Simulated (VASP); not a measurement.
# TiAgHg2: electric field gradients with PBEsol

The system is TiAgHg2.

```
Ti Ag Hg
1.0
     4.16379    0.00000    0.00000
     0.00000    4.16379    0.00000
     0.00000    0.00000    4.07349
Ti Ag Hg
1 1 2
Cartesian
  2.0819 2.0819 0.0000
  0.0000 0.0000 0.0000
  0.0000 2.0819 2.0367
  2.0819 0.0000 2.0367
```

| Property | Result |
| --- | --- |
| Program | VASP 6.6.1 |
| Task | electric field gradients |
| Functional | PBEsol |
| Potentials or basis | VASP PAW PBE potentials, release 64 (Ti_sv, Ag, Hg) |
| Cutoff | 520 eV |
| k mesh | 8 × 8 × 8 |
| Occupations | fermi-dirac, width 0.03 eV |
| Spin | no spin polarisation |
| Dipole correction | no |
| Further INCAR settings | ALGO = Normal; EDIFF = 1e-08; NBANDS = 32 |

```yaml
Pressure: 6.6 GPa
Band_gap_on_the_k_mesh: zero (an odd number of electrons rules out a gap without spin polarisation)
Largest_electric_field_gradient_by_atom: Ti -4.6; Ag +15.1; Hg +165.9 V/Å²
```

Stress tensor (GPa, compression positive):
```
7.27 0.00 0.00
0.00 7.27 0.00
0.00 0.00 5.38
```

Levels at points of the mesh, in eV from the Fermi level:
```csv
k point,band 21,band 22,band 23,band 24,band 25,band 26
"(0.00, 0.00, 0.00)",-0.20,0.16,0.16,0.35,0.60,1.45
"(0.50, 0.00, 0.00)",-3.80,-0.25,-0.13,0.04,0.90,1.37
"(0.50, 0.50, 0.00)",-3.33,-3.33,-2.90,0.21,0.21,0.92
"(0.00, 0.00, 0.50)",-4.18,-0.39,-0.39,0.10,0.99,1.38
"(0.50, 0.00, 0.50)",-2.64,-2.39,-1.53,0.07,0.32,1.02
"(0.50, 0.50, 0.50)",-1.81,-1.59,-1.59,-1.23,-1.23,-0.32
```

Electric field gradients, principal values (V/Å²):
| atom | least | middle | greatest (by size) |
| --- | --- | --- | --- |
| 1 Ti | 2.324 | 2.324 | -4.648 |
| 2 Ag | -7.555 | -7.555 | 15.109 |
| 3 Hg | -62.819 | -103.101 | 165.920 |
| 4 Hg | -62.819 | -103.101 | 165.920 |

It took 2 min on 1 thread of Intel(R) Xeon(R) Platinum 8259CL CPU @ 2.50GHz (Skylake/Cascade Lake) (shared host), peak memory 0.31 GiB.

Caveat: the cell stands under pressure; without QUAD_EFG the Cq values of the log hold for a quadrupole moment of 1 mb, not for the nuclei; the PAW data sets were made with another functional, which shifts forces and pressure a little; spin-orbit coupling is left out, which moves the levels of the heavy elements.
